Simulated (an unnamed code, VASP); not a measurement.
## WS2 (Tungstenite): VASP beside the unnamed code

One calculation is typed for both programs; each brings its own data sets. How far apart do they land? The cell is taken from a series of runs on this material, whose earlier steps may have relaxed, scaled, displaced or heated it; both programs get it as it stands.

Main program and level: unnamed code; plane waves, with VASP 6.6.1 beside it; r2SCAN with D4.

**1. Set-up**

It takes space group P6_3/mmc (No. 194, hexagonal). The conventional cell has a = 3.180 Å, b = 3.180 Å, c = 18.500 Å, α = 90.00°, β = 90.00°, γ = 120.00°. W has 6 S at 2.41 Å nearest. Nearest to S lie 3 W at 2.41 Å. Farther neighbours and most contacts between anions are not listed.

**2. The unnamed code: single point, r2SCAN with D4**

Unnamed-code runs on PAW files that the input asks for by source.

With cell and atoms fixed, the geometry can't cause a difference; cores, projectors, grids and the points listed under the comparison can.

Input file input.yaml:

```yaml
crystal:
  lattice:
    - [3.18, 0.0, 0.0]
    - [-1.59, 2.753960784, 0.0]
    - [0.0, 0.0, 18.5]
  atoms:
    - { symbol: W, position: [0.3333333333, 0.6666666667, 0.0878378378] }
    - { symbol: W, position: [0.6666666667, 0.3333333333, 0.5878378378] }
    - { symbol: S, position: [0.3333333333, 0.6666666667, 0.5033783784] }
    - { symbol: S, position: [0.6666666667, 0.3333333333, 0.0033783784] }
    - { symbol: S, position: [0.3333333333, 0.6666666667, 0.6722972973] }
    - { symbol: S, position: [0.6666666667, 0.3333333333, 0.1722972973] }
kpoints:
  mp_grid: { grid: [12, 12, 2] }
hamiltonian:
  xc: r2scan
  pseudopotentials: { kind: paw, source: dft }
  dispersion: d4
scf:
  occupations: { method: fixed }
  n_extra_bands: 6
  convergence: { dr2_threshold: 1.0e-09 }
output:
  eigenvalues: true
  forces: true
  stress: true
```

On the command line:

```
dft run input.yaml --threads 16 --pin off --max-ram 73728MiB --backend cpu --events-out ev --progress --plain --runs-dir out
```

Numbers of over 12 decimals in the logs are rounded to 6 here.

Output:

```text
Warning: output.stress: scf.convergence.dr2_threshold = 1e-9 eV is looser than the 6e-10 eV advised for a printed stress (1e-10 eV for each atom of the cell: 6). What an SCF threshold leaves in a stress goes as its square root, and in the free energy as the threshold itself, and one threshold admits the most on a small cell: [figures from the program's tests cut] Set scf.convergence.dr2_threshold to 6e-10 eV or tighter. The threshold is an SCF's pass mark: one that does not reach it within its budget of iterations ends unconverged, or closes short of it on a stop that the run arms, and scf.convergence.dr2_threshold's page says what that costs each kind of run
scf.n_extra_bands = 6 over 40 filled bands (N_el = 80.0): the run solves 46 bands
Engine: dft, aarch64-unknown-linux-gnu
Pseudopotentials: kind: paw
Pseudopotential: W, paw, valence charge 28, recommended cutoff 950 eV (meta_gga), W.paw
Pseudopotential: S, paw, valence charge 6, recommended cutoff 510 eV (normal), S.paw
Functional definition: r2SCAN
  parameter k0 = 0.174
  parameter k1 = 0.065
  parameter a1 = 4.9479
  exchange = r2scan_x(k0 = k0, k1 = k1, a1 = a1)
  correlation = r2scan_c
Crystal: 6 atoms, lattice volume = 162.016 Å³
Basis set: ecut = 950 eV, 10623 PW (Γ), exchange–correlation on 144×144×864 points (64 copies of the dense FFT grid, shifted against one another)
Bands: 46, of which v1, the nominal top of the filled ones, is band 40 counted from 1 (39 counted from 0)
Symmetry: 24 space group operations
Space group: P63/mmc (ITA 194), of the structure as read, at distance tolerance 5.5e-5 Å
k-points: 38 of 288
Non-local potential: W, projectors of the file, l = 0: 3, l = 1: 3, l = 2: 2, l = 3: 3
Non-local potential: S, projectors of the file, l = 0: 2, l = 1: 2, l = 2: 2
PAW form: soft (Blöchl's): semilocal exchange-correlation on the pseudo side does not see the compensation charge
PAW frozen core: W, regenerated for the run's functional (the file was generated under x = pbe(κ = 0.804, μ = 0.219515), c = pbe(β = 0.066725))
PAW frozen core: S, regenerated for the run's functional (the file was generated under x = pbe(κ = 0.804, μ = 0.219515), c = pbe(β = 0.066725))
PAW one-centre angular grid: W, 974 points (default); XC on 224 Gauss nodes
PAW one-centre angular grid: S, 302 points (default); XC on 160 Gauss nodes
Initial density: superposition of atomic densities (neutral atoms: chi_scale 0, normalization atom)
Initial wavefunctions: pseudopotential atomic-orbital guess
Functional: x = r2scan, c = r2scan; τ floored in thin density (d = 2e-4 eV/Å³)
iter 1 solved again at ethr=2.91e-3 eV; its pass at ethr=3.10e-3 eV (dr2=2.32e0 eV) is discarded
SCF iter   1: F=—  HF=-39413.811791 eV  |F-HF|=—  |Δ(HF+E_count)|=         —  Δρ=3.70e-2  dr2=2.32e0  dr2_τ=2.71e-1  ethr=2.91e-3  ⟨swp⟩=1.0  Hψ=9011  notcnv=0  defer=71
preconditioner: auto → Resta (q_TF=auto, 2.426 Å⁻¹)  ε∞=2.5  [insulator: Δε(μ)=1.776 eV  Ē_g=18.776 eV  n_scr=44 (ndim 8)  ℏωp=23.3 eV  f_vac=0.349  ε∞_Penn≈2.5]
SCF iter   2: F=—  HF=-39413.603756 eV  |F-HF|=—  |Δ(HF+E_count)|=   2.08e-1  Δρ=1.78e-2  dr2=5.31e-1  dr2_τ=1.04e-1  ethr=2.90e-3  ⟨swp⟩=2.8  Hψ=2579  notcnv=0  defer=124
SCF iter   3: F=—  HF=-39413.643907 eV  |F-HF|=—  |Δ(HF+E_count)|=   4.02e-2  Δρ=1.05e-2  dr2=3.23e-1  dr2_τ=4.25e-2  ethr=6.63e-4  ⟨swp⟩=4.8  Hψ=4007  notcnv=0  defer=142
SCF iter   4: F=—  HF=-39413.602774 eV  |F-HF|=—  |Δ(HF+E_count)|=   4.11e-2  Δρ=3.21e-3  dr2=1.16e-2  dr2_τ=1.38e-3  ethr=4.04e-4  ⟨swp⟩=3.9  Hψ=3353  notcnv=0  defer=143
SCF iter   5: F=—  HF=-39413.607476 eV  |F-HF|=—  |Δ(HF+E_count)|=   4.70e-3  Δρ=7.22e-4  dr2=5.83e-4  dr2_τ=1.81e-4  ethr=1.45e-5  ⟨swp⟩=3.6  Hψ=3829  notcnv=0  defer=148
SCF iter   6: F=—  HF=-39413.607629 eV  |F-HF|=—  |Δ(HF+E_count)|=   1.53e-4  Δρ=2.25e-4  dr2=1.20e-4  dr2_τ=1.00e-5  ethr=7.29e-7  ⟨swp⟩=2.0  Hψ=3253  notcnv=0  defer=150
SCF iter   7: F=—  HF=-39413.607894 eV  |F-HF|=—  |Δ(HF+E_count)|=   2.65e-4  Δρ=6.73e-5  dr2=1.15e-5  dr2_τ=1.27e-6  ethr=1.50e-7  ⟨swp⟩=2.2  Hψ=2425  notcnv=0  defer=147
SCF iter   8: F=—  HF=-39413.607925 eV  |F-HF|=—  |Δ(HF+E_count)|=   3.13e-5  Δρ=2.06e-5  dr2=1.09e-6  dr2_τ=4.77e-8  ethr=1.43e-8  ⟨swp⟩=2.5  Hψ=2472  notcnv=0  defer=141
SCF iter   9: F=—  HF=-39413.608022 eV  |F-HF|=—  |Δ(HF+E_count)|=   9.67e-5  Δρ=4.19e-6  dr2=5.84e-8  dr2_τ=5.34e-9  ethr=1.36e-9  ⟨swp⟩=3.3  Hψ=3322  notcnv=0  defer=141
SCF iter  10: F=—  HF=-39413.608022 eV  |F-HF|=—  |Δ(HF+E_count)|=   2.30e-7  Δρ=9.01e-7  dr2=1.47e-9  dr2_τ=2.90e-10  ethr=7.30e-11  ⟨swp⟩=3.4  Hψ=3359  notcnv=0  defer=141
SCF iter  11: F=-39413.608022 eV  HF=-39413.608022 eV  |F-HF|=6.48e-10  |Δ(HF+E_count)|=   1.11e-8  Δρ=2.35e-7  dr2=1.21e-10  dr2_τ=9.56e-12  ethr=1.25e-12  ⟨swp⟩=16.8  Hψ=10770  notcnv=0
SCF 1 converged in 11 iterations: F = -39413.608022 eV  dr2 = 1.21e-10
  greatest PAW one-centre occupation: 0.999 electrons in one spin orbital (limit 2), on the W atom at site 1 (counted from 0), in its partial waves of l = 0
SCF converged after 11 iterations
Free energy (F): -39413.608022 eV
Harris-Foulkes:  -39413.608022 eV  (|F-HF|=6.48e-10)
Internal energy: -39413.608022 eV  (E = F + TS)
E sigma→0 (E₀):  -39413.608022 eV
Fermi energy:    6.191481 eV
--- Per-component energies (eV) ---
  E_band       = -1291.038329
  E_kinetic    = 1974.259021
  E_local      = -41891.097381  (includes V_loc(G=0)·N_el)
  E_nonlocal   = 3545.298922
  E_hartree    = 17007.774999
  E_xc         = -828.180617
  E_vxc        = -1072.922838  (∫ρ·V_xc dr)
  E_paw        = -17577.749273  (= ΣΔE_a)
  E_vpaw       = 2071.522175  (= ΣTr[D̂ρ^β])
  E_aug_tail   = -0.000115  (compensation charges beyond the density's cutoff)
  E_vtau       = 66.351391  (kinetic-family band-sum trace: ∫τ·v_τ [+ j·A + Jᵃ·Aᵃ] dr)
  E_ewald      = -1641.766970
  E_disp       = -0.679581  (pairwise vdW)
  E_core_change = -1.467027  (= ΣΔE_core)
  E_smearing   = -0.000000  (= −TS)
  E_closure    = 0.000000  (closes the sum)
  Σ components = -39413.608022   (vs F -39413.608022, Δ=0.00e0)
--- Forces (eV/Å), atoms counted from 1 ---
  atom   1  W     -0.00000000     0.00000000     0.00000000
  atom   2  W     -0.00000000    -0.00000000     0.00000000
  atom   3  S     -0.00000000    -0.00000000     0.06977468
  atom   4  S      0.00000000     0.00000000     0.06977468
  atom   5  S     -0.00000000    -0.00000000    -0.06977468
  atom   6  S      0.00000000     0.00000000    -0.06977468
  max |Σ_I F_I| component: 2.31e-16 eV/Å
--- Stress (GPa, compression-positive) ---
       -0.654113       0.000000       0.000000
        0.000000      -0.654113       0.000000
        0.000000       0.000000      -0.746473
  P = ⅓ Tr σ = -0.6849 GPa (-6.849 kbar)
--- Band table (eV; the first three rows and the last of 38) ---
  k-point 0: bands = [... 36 lower, 4.4121, 4.4121, 6.1327, 6.1915, 9.2579, 9.2579, 9.2579, 9.2579, ... 2 higher]
  k-point 1: bands = [... 36 lower, 4.4121, 4.4121, 6.1624, 6.1624, 9.2579, 9.2579, 9.2579, 9.2579, ... 2 higher]
  k-point 2: bands = [... 36 lower, 4.6314, 4.6540, 6.0725, 6.1195, 9.1179, 9.1547, 9.1733, 9.1831, ... 2 higher]
  k-point 37: bands = [... 36 lower, 3.6625, 3.6625, 6.1561, 6.1561, 8.0913, 8.0913, 9.7696, 9.7696, ... 2 higher]
```

The job ended after 8.7 s (16 threads of Arm Neoverse V2, shared host; peak memory 3.8 GiB).

**3. VASP: single point, r2SCAN with D4**

The same cell, functional and mesh now go to VASP, with its own data sets.

Lines of VASP's logs that name or quote its potential files are left out.

Input file INCAR:

```
SYSTEM = WS2
PREC = Accurate
ENCUT = 660
EDIFF = 1E-06
NELM = 120
ISMEAR = 0
SIGMA = 0.01
LREAL = .FALSE.
ALGO = Normal
METAGGA = R2SCAN
IVDW = 13
VDW_S6 = 1
VDW_S8 = 0.6018749
VDW_A1 = 0.51559235
VDW_A2 = 5.77342911
LASPH = .TRUE.
NBANDS = 24
LORBIT = 11
LWAVE = .FALSE.
LCHARG = .FALSE.
ISIF = 2
GGA_COMPAT = .FALSE.
EFERMI = MIDGAP
LMIXTAU = .TRUE.
KPAR = 2
```

Input file POSCAR:

```
WS2
1.0
    3.1800000000      0.0000000000      0.0000000000
   -1.5900000000      2.7539607840      0.0000000000
    0.0000000000      0.0000000000     18.5000000000
W S
2 4
Direct
    0.3333333332      0.6666666668      0.0878378378
    0.6666666666      0.3333333334      0.5878378378
    0.3333333332      0.6666666668      0.5033783784
    0.6666666666      0.3333333334      0.0033783784
    0.3333333332      0.6666666668      0.6722972973
    0.6666666666      0.3333333334      0.1722972973
```

Input file KPOINTS:

```
Automatic mesh
0
Gamma
12 12 2
0 0 0
```

PAW data sets: W and S (PBE family, release 64).

On the command line:

```
mpirun -np 2 vasp_std
```

Output:

```text
[banner, memory and clock lines left out]
running    2 mpi-ranks, on    1 nodes
 distrk:  each k-point on    1 cores,    2 groups
 distr:  one band on    1 cores,    1 groups

 POSCAR found type information on POSCAR W S
 POSCAR found :  2 types and       6 ions
|                                                                             |
|               ----> ADVICE to this user running VASP <----                  |
|                                                                             |
|     You enforced a specific xc type in the INCAR file but a different       |
|     [... a line on the potential file left out ...]
|     I HOPE YOU KNOW WHAT YOU ARE DOING!                                     |
|                                                                             |

 LDA part: xc-table for (None), standard interpolation
 POSCAR, INCAR and KPOINTS ok, starting setup
 FFT: planning ... GRIDC
 FFT: planning ... GRID_SOFT
 FFT: planning ... GRID
 WAVECAR not read
 entering main loop
       N       E                     dE             d eps       ncg     rms          rms(c)
DAV:   1     0.152696246445E+03    0.15270E+03   -0.17571E+04  1824   0.156E+03
DAV:   2    -0.123595825649E+03   -0.27629E+03   -0.26650E+03  2592   0.294E+02
DAV:   3    -0.146571930755E+03   -0.22976E+02   -0.22804E+02  2464   0.843E+01
DAV:   4    -0.147132892410E+03   -0.56096E+00   -0.55935E+00  2560   0.147E+01
DAV:   5    -0.147150219570E+03   -0.17327E-01   -0.17315E-01  2376   0.231E+00    0.362E+01
DAV:   6    -0.146012801496E+03    0.11374E+01   -0.12194E+01  2592   0.179E+01    0.195E+01
DAV:   7    -0.141644917303E+03    0.43679E+01   -0.43151E+00  2464   0.130E+01    0.968E+00
DAV:   8    -0.141968644284E+03   -0.32373E+00   -0.59279E-01  2536   0.553E+00    0.941E-01
DAV:   9    -0.141452302294E+03    0.51634E+00   -0.15830E-01  2480   0.235E+00    0.559E-01
DAV:  10    -0.141249920241E+03    0.20238E+00   -0.27337E-02  2304   0.136E+00    0.542E-01
DAV:  11    -0.140586231774E+03    0.66369E+00   -0.67313E-02  2008   0.201E+00    0.223E-01
DAV:  12    -0.140576588942E+03    0.96428E-02   -0.10375E-02  2016   0.103E+00    0.170E-01
DAV:  13    -0.140409569242E+03    0.16702E+00   -0.40069E-02  1912   0.179E+00    0.125E-01
DAV:  14    -0.140387661682E+03    0.21908E-01   -0.38772E-02  1912   0.195E+00    0.118E-01
[...]
DAV:  60    -0.140279177417E+03   -0.32427E-04   -0.11833E-05  2224   0.310E-02    0.540E-03
DAV:  61    -0.140279249289E+03   -0.71872E-04   -0.28127E-05  1824   0.408E-02    0.551E-03
DAV:  62    -0.140279251572E+03   -0.22831E-05   -0.45156E-07  1808   0.404E-03    0.537E-03
DAV:  63    -0.140279258387E+03   -0.68146E-05   -0.64444E-07  1304   0.636E-03    0.531E-03
DAV:  64    -0.140279260037E+03   -0.16502E-05   -0.97380E-08  1248   0.272E-03    0.514E-03
DAV:  65    -0.140279270176E+03   -0.10139E-04   -0.31893E-06  1624   0.153E-02    0.392E-03
DAV:  66    -0.140279273917E+03   -0.37415E-05   -0.56393E-06  1744   0.200E-02    0.106E-03
DAV:  67    -0.140279273231E+03    0.68626E-06   -0.20032E-07  1616   0.446E-03
   1 F= -.14095785E+03 E0= -.14095785E+03  d E =0.000000E+00
```

Hardware: 2 MPI ranks of AMD EPYC 9R45 (Zen 5), shared host.

OUTCAR, selected parts (step 3):

```text
ion  position               nearest neighbor table
   1  0.333  0.667  0.088-   4 2.41   4 2.41   4 2.41   6 2.41   6 2.41   6 2.41
   2  0.667  0.333  0.588-   3 2.41   3 2.41   3 2.41   5 2.41   5 2.41   5 2.41
   3  0.333  0.667  0.503-   2 2.41   2 2.41   2 2.41
   4  0.667  0.333  0.003-   1 2.41   1 2.41   1 2.41
   5  0.333  0.667  0.672-   2 2.41   2 2.41   2 2.41
   6  0.667  0.333  0.172-   1 2.41   1 2.41   1 2.41

  LATTYP: Found a hexagonal cell.
 ALAT       =     3.1800000000
 C/A-ratio  =     5.8176100629

 Subroutine GETGRP returns: Found 24 space group operations
 (whereof  6 operations were pure point group operations)

The static configuration has the point symmetry C_3v.
 The point group associated with its full space group is D_6h.

 Found     38 irreducible k-points:

   k-points           NKPTS =     38   k-points in BZ     NKDIM =     38   number of bands    NBANDS=     24

   dimension x,y,z NGX =    28 NGY =   28 NGZ =  160
   dimension x,y,z NGXF=    56 NGYF=   56 NGZF=  320

   ENCUT  =  660.0 eV  48.51 Ry    6.96 a.u.   6.66  6.66 38.75*2*pi/ulx,y,z

   NELECT =      36.0000    total number of electrons

 k-points in reciprocal lattice and weights: Automatic mesh
   0.00000000  0.00000000  0.00000000       0.003
   0.08333333  0.00000000  0.00000000       0.021
   0.16666667  0.00000000  0.00000000       0.021
   0.25000000  0.00000000  0.00000000       0.021
   0.33333333  0.00000000  0.00000000       0.021
   0.41666667  0.00000000  0.00000000       0.021
   0.50000000  0.00000000  0.00000000       0.010
   0.08333333  0.08333333  0.00000000       0.021
   0.16666667  0.08333333  0.00000000       0.042
[...]
0.33333333  0.25000000  0.50000000       0.042
   0.33333333  0.33333333  0.50000000       0.007

 average (electrostatic) potential at core
       1 -49.6805       2 -49.6805       3 -92.7184       4 -92.7184       5 -92.7184
       6 -92.7184

 E-fermi :   2.6032

 k-point     1 :       0.0000    0.0000    0.0000
  band No.  band energies     occupation
    ...
     14      -0.1140      2.00000
     15      -0.1140      2.00000
     16      -0.1140      2.00000
     17       1.5883      2.00000
     18       1.6463      2.00000
     19       4.7185      0.00000
     20       4.7185      0.00000
     21       4.7185      0.00000
     22       4.7185      0.00000
     23       4.8678      0.00000
    ...

 k-point     2 :       0.0833    0.0000    0.0000
  band No.  band energies     occupation
    ...
     14      -0.2984      2.00000
     15       0.1092      2.00000
     16       0.1322      2.00000
     17       1.5280      2.00000
     18       1.5744      2.00000
     19       4.5815      0.00000
     20       4.6182      0.00000
     21       4.6303      0.00000
     22       4.6405      0.00000
     23       4.7602      0.00000
    ...

 k-point     3 :       0.1667    0.0000    0.0000
  band No.  band energies     occupation
    ...
     14      -0.7308      2.00000
     15       0.1371      2.00000
     16       0.1632      2.00000
     17       1.2580      2.00000
     18       1.2788      2.00000
     19       4.1666      0.00000
     20       4.2410      0.00000
     21       4.5254      0.00000
     22       4.5257      0.00000
     23       4.6602      0.00000
    ...

  DFT-D4 for vdW energy calculation

  Edisp (eV):   -0.67857

  Total      -1.21970    -1.21970    -1.19393     0.00000    -0.00000     0.00000
  in kB     -12.06170   -12.06170   -11.80681     0.00000    -0.00000     0.00000
  external pressure =      -11.98 kB  Pullay stress =        0.00 kB

  energy-cutoff  :      660.00
  volume of cell :      162.02
      direct lattice vectors                 reciprocal lattice vectors
     3.180000000  0.000000000  0.000000000     0.314465409  0.181556688  0.000000000
    -1.590000000  2.753960784  0.000000000     0.000000000  0.363113377  0.000000000
     0.000000000  0.000000000 18.500000000     0.000000000  0.000000000  0.054054054

 POSITION                                       TOTAL-FORCE (eV/Angst)
 -----------------------------------------------------------------------------------
     -0.00000      1.83597      1.62500        -0.000000      0.000000      0.000000
      1.59000      0.91799     10.87500         0.000000     -0.000000      0.000000
     -0.00000      1.83597      9.31250         0.000000     -0.000000      0.139972
      1.59000      0.91799      0.06250        -0.000000     -0.000000      0.139972
     -0.00000      1.83597     12.43750         0.000000     -0.000000     -0.139972
      1.59000      0.91799      3.18750        -0.000000     -0.000000     -0.139972
 -----------------------------------------------------------------------------------
    total drift:                                0.000001     -0.000000     -0.000018

  FREE ENERGIE OF THE ION-ELECTRON SYSTEM (eV)
  ---------------------------------------------------
  free  energy   TOTEN  =      -140.9578459947 eV

  energy  without entropy=     -140.9578459947  energy(sigma->0) =     -140.95784599

 total charge
# of ion       s       p       d       tot
------------------------------------------
    1        0.541   0.713   4.239   5.494
    2        0.541   0.713   4.239   5.494
    3        1.350   2.385   0.000   3.735
    4        1.350   2.385   0.000   3.735
    5        1.350   2.385   0.000   3.735
    6        1.350   2.385   0.000   3.735
--------------------------------------------------
tot          6.482  10.965   8.478  25.925

[... 3 further parts left out ...]
```

This run has no spin polarisation, so a moment on W, if there is one, isn't seen. The data set W keeps the semicore shell frozen, which is cheaper and a little less accurate.

**4. Side by side**

Known differences besides the potentials themselves: VASP keeps PBE cores, the unnamed code makes them for the functional; fixed occupations in the unnamed code, narrow Gaussian smearing in VASP; the data sets hold 80 valence electrons in the unnamed code (on PAW files that the input asks for by source) and 36 in VASP; the cutoff is 950 eV in the unnamed code and 660 eV in VASP. Total energies have different zeros and are not compared.

Both answers:

```tsv
quantity	unnamed code	VASP	difference
pressure (GPa)	-0.68	-1.20	+0.51
gap on the k mesh (eV)	1.900	1.914	-0.014
```

Forces (eV/Å; atoms numbered as in POSCAR):

```tsv
atom	unnamed code x, y, z	VASP x, y, z
W1	0.000, 0.000, 0.000	0.000, 0.000, 0.000
W2	0.000, 0.000, 0.000	0.000, 0.000, 0.000
S3	0.000, 0.000, 0.070	0.000, 0.000, 0.140
S4	0.000, 0.000, 0.070	0.000, 0.000, 0.140
S5	0.000, 0.000, -0.070	0.000, 0.000, -0.140
S6	0.000, 0.000, -0.070	0.000, 0.000, -0.140
```

The forces differ by 33 meV/Å r.m.s., which is 50.2 % of the r.m.s. force of 0.066 eV/Å (both taken over all components). A gap on the mesh is an upper bound, since the band edges may lie between its points; neither run holds spin-orbit coupling, which can move the band edges of a compound of W.

**5. Results**

| Item | Value |
| --- | --- |
| r.m.s. force difference (single point, r2SCAN with D4) | 33 meV/Å |
| difference in pressure (single point, r2SCAN with D4) | 0.51 GPa |

The r.m.s. force difference is 33 meV/Å (single point, r2SCAN with D4), beyond the 12 meV/Å picked in this series as the mark of a large difference. The data sets hold unlike numbers of valence electrons (80 in the unnamed code and 36 in VASP), so part of the differences may come from the potentials. What causes the difference of the single point, r2SCAN with D4 pair stays open here. How closely two codes agree says nothing of how well the functional describes the real material.

[Lines on the potential files, build, host, timing and source positions are cut from VASP's logs without a mark.]

[Logs are printed without paths, hosts, clocks, repeated set-up lines and the standing remarks that a program may print on its own settings, such as how far it seeks lower states.]

[Hosts, paths, dates, database ids (printed as entryN), source tags and the programs' standing remarks are cut or masked in the printed files.]

[VASP runs that did not converge can be left out without a line of their own.]
